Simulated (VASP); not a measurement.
# CaIr2 (Fd-3m) in VASP: single point with PBEsol

Aim: the single point of CaIr2 with PBEsol.

Everything below comes from runs of VASP 6.6.1. Logs are shortened: lines on timing, memory, paths and dates and some standing lists are left out, and cuts for length are marked.

### Step 1. The cell of the first run

It takes space group Fd-3m (No. 227, cubic). Conventional cell: a = 7.485 Å, b = 7.485 Å, c = 7.485 Å, α = 90.00°, β = 90.00°, γ = 90.00°. Within 4.1 Å of Ca (site symmetry -43m) lie 12 Ir at 3.10 Å and 4 Ca at 3.24 Å. Within 3.5 Å of Ir (site symmetry -3m) lie 6 Ir at 2.65 Å and 6 Ca at 3.10 Å.

### Step 2. Single point, PBEsol

File POSCAR:

```
CaIr2
1.0
    0.0000000000      3.7423253438      3.7423253438
    3.7423253438      0.0000000000      3.7423253438
    3.7423253438      3.7423253438      0.0000000000
Ca Ir
2 4
Direct
    0.2500000000      0.2500000000      0.2500000000
    0.0000000000      0.0000000000      0.0000000000
    0.6250000000      0.6250000000      0.6250000000
    0.1250000000      0.6250000000      0.6250000000
    0.6250000000      0.1250000000      0.6250000000
    0.6250000000      0.6250000000      0.1250000000
```

File INCAR.step1:

```
SYSTEM = CaIr2
PREC = Accurate ; ENCUT = 520
EDIFF = 1E-6 ; ISMEAR = 0
SIGMA = 0.1 ; LREAL = .FALSE.
LASPH = .TRUE. ; NELM = 100
ALGO = Fast ; ISIF = 2
LWAVE = .FALSE. ; LCHARG = .TRUE.
LMAXMIX = 4 ; GGA = PS
NBANDS = 37
```

File KPOINTS.step1:

```
Automatic mesh
0
G
  8 8 8
  0 0 0
```

File INCAR.step2:

```
SYSTEM = CaIr2
PREC = Accurate ; ENCUT = 520
EDIFF = 1E-6 ; ISMEAR = -5
SIGMA = 0.1 ; LREAL = .FALSE.
LASPH = .TRUE. ; NELM = 100
ALGO = Fast ; ISIF = 2
LWAVE = .FALSE. ; LCHARG = .FALSE.
LMAXMIX = 4 ; GGA = PS
LORBIT = 11 ; NEDOS = 2001
ICHARG = 11
```

File KPOINTS.step2:

```
Automatic mesh
0
G
  12 12 12
  0 0 0
```

Potentials or basis: VASP PAW PBE potentials, release 64 (Ca_sv, Ir).

The run is started by

```sh
cat potpaw_PBE.64/Ca_sv/POTCAR potpaw_PBE.64/Ir/POTCAR > POTCAR
cp INCAR.step1 INCAR
cp KPOINTS.step1 KPOINTS
mpirun -np 1 vasp_std > vasp.out
cp INCAR.step2 INCAR
cp KPOINTS.step2 KPOINTS
mpirun -np 1 vasp_std > vasp.out
```

OUTCAR:

```text
SYSTEM = CaIr2
   PREC = Accurate
   ENCUT = 520
   EDIFF = 1E-6
   ISMEAR = -5
   LREAL = .FALSE.
   LASPH = .TRUE.
   NELM = 100
   ISIF = 2
   GGA = PS
   LORBIT = 11
   ICHARG = 11

 ion  position               nearest neighbor table
   1  0.250  0.250  0.250-   4 3.10   5 3.10   6 3.10   3 3.10   3 3.10   3 3.10   4 3.10   4 3.10
                             6 3.10   5 3.10   5 3.10   6 3.10
   2  0.000  0.000  0.000-   3 3.10   3 3.10   3 3.10   4 3.10   5 3.10   6 3.10   6 3.10   4 3.10
                             5 3.10   5 3.10   4 3.10   6 3.10
   3  0.625  0.625  0.625-   4 2.65   5 2.65   6 2.65   6 2.65   5 2.65   4 2.65   2 3.10   1 3.10
                             2 3.10   1 3.10   2 3.10   1 3.10
   4  0.125  0.625  0.625-   3 2.65   6 2.65   5 2.65   3 2.65   5 2.65   6 2.65   1 3.10   2 3.10
                             1 3.10   2 3.10   1 3.10   2 3.10
   5  0.625  0.125  0.625-   3 2.65   6 2.65   3 2.65   4 2.65   6 2.65   4 2.65   1 3.10   2 3.10
                             2 3.10   1 3.10   2 3.10   1 3.10
   6  0.625  0.625  0.125-   3 2.65   3 2.65   4 2.65   5 2.65   5 2.65   4 2.65   1 3.10   2 3.10
                             2 3.10   1 3.10   2 3.10   1 3.10

  LATTYP: Found a face centered cubic cell.
 ALAT       =     7.4846506876

  Lattice vectors:

 A1 = (   0.0000000000,   3.7423253438,   3.7423253438)
 A2 = (   3.7423253438,   0.0000000000,   3.7423253438)
 A3 = (   3.7423253438,   3.7423253438,   0.0000000000)

Analysis of symmetry for initial positions (statically):
=====================================================================
 Subroutine PRICEL returns:
 Original cell was already a primitive cell.

 Routine SETGRP: Setting up the symmetry group for a
 face centered cubic supercell.

 Subroutine GETGRP returns: Found 48 space group operations
 (whereof 24 operations were pure point group operations)
 out of a pool of 48 trial point group operations.

The static configuration has the point symmetry T_d .
 The point group associated with its full space group is O_h .

Analysis of symmetry for dynamics (positions and initial velocities):
=====================================================================
 Subroutine PRICEL returns:
 Original cell was already a primitive cell.

 Routine SETGRP: Setting up the symmetry group for a
 face centered cubic supercell.

 Subroutine GETGRP returns: Found 48 space group operations
 (whereof 24 operations were pure point group operations)
 out of a pool of 48 trial point group operations.

The dynamic configuration has the point symmetry T_d .
 The point group associated with its full space group is O_h .

[... 119 lines left out ...]
   NELECT =      56.0000    total number of electrons
   NUPDOWN=      -1.0000    fix difference up-down
   EMIN   =  10.00;   EMAX   =-10.00  energy-range for DOS
   EFERMI =   0.00;   METHOD = LEGACY
   ISMEAR =    -5;   SIGMA  =   0.10  broadening in eV -4-tet -1-fermi 0-gaus
   EFERMI_NEDOS =   21; number of points for ismear=-14 and -15
   IALGO  =     68    algorithm
   IMIX   =      4    mixing-type and parameters
     AMIX     =   0.40;   BMIX     =  1.00
     AMIX_MAG =   1.60;   BMIX_MAG =  1.00
  volume/ion in A,a.u.               =      17.47       117.90
  Fermi-wavevector in a.u.,A,eV,Ry     =   1.328371  2.510257 24.008416  1.764569
  Thomas-Fermi vector in A             =   2.457613
   LORBIT       =     11    0 simple, 1 ext, 2 COOP (PROOUT), +10 PAW based schemes
   GGA     = PS    functional components
   LHFCALC =     F    Hartree Fock is set to
   AEXX    =    0.0000 exact exchange contribution
   IVDW    =     0    specifies the selected vdW correction
   LEPSILON=     F    determine dielectric tensor
   LRPA    =     F    only Hartree local field effects (RPA)
 non-spin polarized calculation
 RMM-DIIS sequential band-by-band and
 Fermi weights with tetrahedron method with Bloechl corrections
  energy-cutoff  :      520.00
  volume of cell :      104.82
 maximum number of plane-waves:      2840

 number of electron      55.9999993 magnetization

 Free energy of the ion-electron system (eV)
  ---------------------------------------------------
  ext. energy  EPLUGINS =         0.00000000
  ---------------------------------------------------
  free energy    TOTEN  =       -46.05522785 eV

  energy without entropy =      -46.05522785  energy(sigma->0) =      -46.05522785

 E-fermi :   6.5440     XC(G=0): -12.1879

 val. band max:        6.5582909159   @ k =   0.4167   0.0000   0.0000
 cond. band min:       6.5210945992   @ k =   0.5000   0.4167   0.0000
 fundamental gap:     -0.0371963167
 Fermi energy:         6.5440238399

 k-point     1 :       0.0000    0.0000    0.0000
  band No.  band energies     occupation
      1     -32.8855      2.00000
      2     -32.7797      2.00000
      3     -14.1684      2.00000
      4     -14.1684      2.00000
      5     -14.1684      2.00000
      6     -13.9106      2.00000
[... 853 lines left out ...]
     32       8.9536      0.00000
     33       9.9594      0.00000

 [... further k-points ...]
[... 5 lines left out ...]
  --------------------------------------------------------------------------------------
  -------------------------------------------------------------------------------------
  Total        0.2998204      0.2998204      0.2998204     -0.0000000     -0.0000000      0.0000000
  in kB        4.5826541      4.5826541      4.5826541     -0.0000000     -0.0000000      0.0000000
  external PRESSURE =       4.5826541 kB  Pullay stress =       0.0000000 kB

 VOLUME and BASIS-vectors are now :
 -----------------------------------------------------------------------------
  energy-cutoff  :      520.00
  volume of cell :      104.82
      direct lattice vectors                 reciprocal lattice vectors
     0.000000000  3.742325344  3.742325344    -0.133606770  0.133606770  0.133606770
     3.742325344  0.000000000  3.742325344     0.133606770 -0.133606770  0.133606770
     3.742325344  3.742325344  0.000000000     0.133606770  0.133606770 -0.133606770

 POSITION                                       TOTAL-FORCE (eV/Angst)
 -----------------------------------------------------------------------------------
      1.87116      1.87116      1.87116        -0.000000     -0.000000     -0.000000
      0.00000      0.00000      0.00000         0.000000      0.000000      0.000000
      4.67791      4.67791      4.67791        -0.000000     -0.000000      0.000000
      4.67791      2.80674      2.80674        -0.000000     -0.000000      0.000000
      2.80674      4.67791      2.80674        -0.000000     -0.000000      0.000000
      2.80674      2.80674      4.67791        -0.000000     -0.000000      0.000000
 -----------------------------------------------------------------------------------
    total drift:                                0.000000      0.000000      0.000000

  FREE ENERGIE OF THE ION-ELECTRON SYSTEM (eV)
  ---------------------------------------------------
  free  energy   TOTEN  =       -46.0552278473 eV

  energy  without entropy=      -46.0552278473  energy(sigma->0) =      -46.05522785

 total charge

# of ion       s       p       d       tot
------------------------------------------
    1        2.057   5.865   0.326   8.249
    2        2.057   5.865   0.326   8.249
    3        0.750   0.568   7.034   8.353
    4        0.750   0.568   7.034   8.353
    5        0.750   0.568   7.034   8.353
    6        0.750   0.568   7.034   8.353
--------------------------------------------------
tot          7.115  14.002  28.791  49.908
```

OUTCAR.step1:

```text
SYSTEM = CaIr2
   PREC = Accurate
   ENCUT = 520
   EDIFF = 1E-6
   ISMEAR = 0
   LREAL = .FALSE.
[... 1206 lines left out ...]
      4.67791      2.80674      2.80674         0.000000     -0.000000      0.000000
      2.80674      4.67791      2.80674         0.000000     -0.000000      0.000000
      2.80674      2.80674      4.67791         0.000000     -0.000000      0.000000
 -----------------------------------------------------------------------------------
    total drift:                                0.000000      0.000000      0.000000

  FREE ENERGIE OF THE ION-ELECTRON SYSTEM (eV)
  ---------------------------------------------------
  free  energy   TOTEN  =       -46.0774834809 eV

  energy  without entropy=      -46.0485713416  energy(sigma->0) =      -46.06302741
```

It took 9.2 min on 1 thread of Intel Xeon Platinum 8259CL at 2.50GHz (Skylake/Cascade Lake), shared host; peak memory 0.37 GiB.

What came out:

| Quantity | Value |
| --- | --- |
| Valence electrons inside the program's atomic spheres | Ca 8.25; Ir 8.35 |

Caveat: the PAW data sets were made with another functional, which shifts forces and pressure a little; spin-orbit coupling is left out, which moves the levels of the heavy elements; tetrahedron occupations give inexact forces and stress in metals.
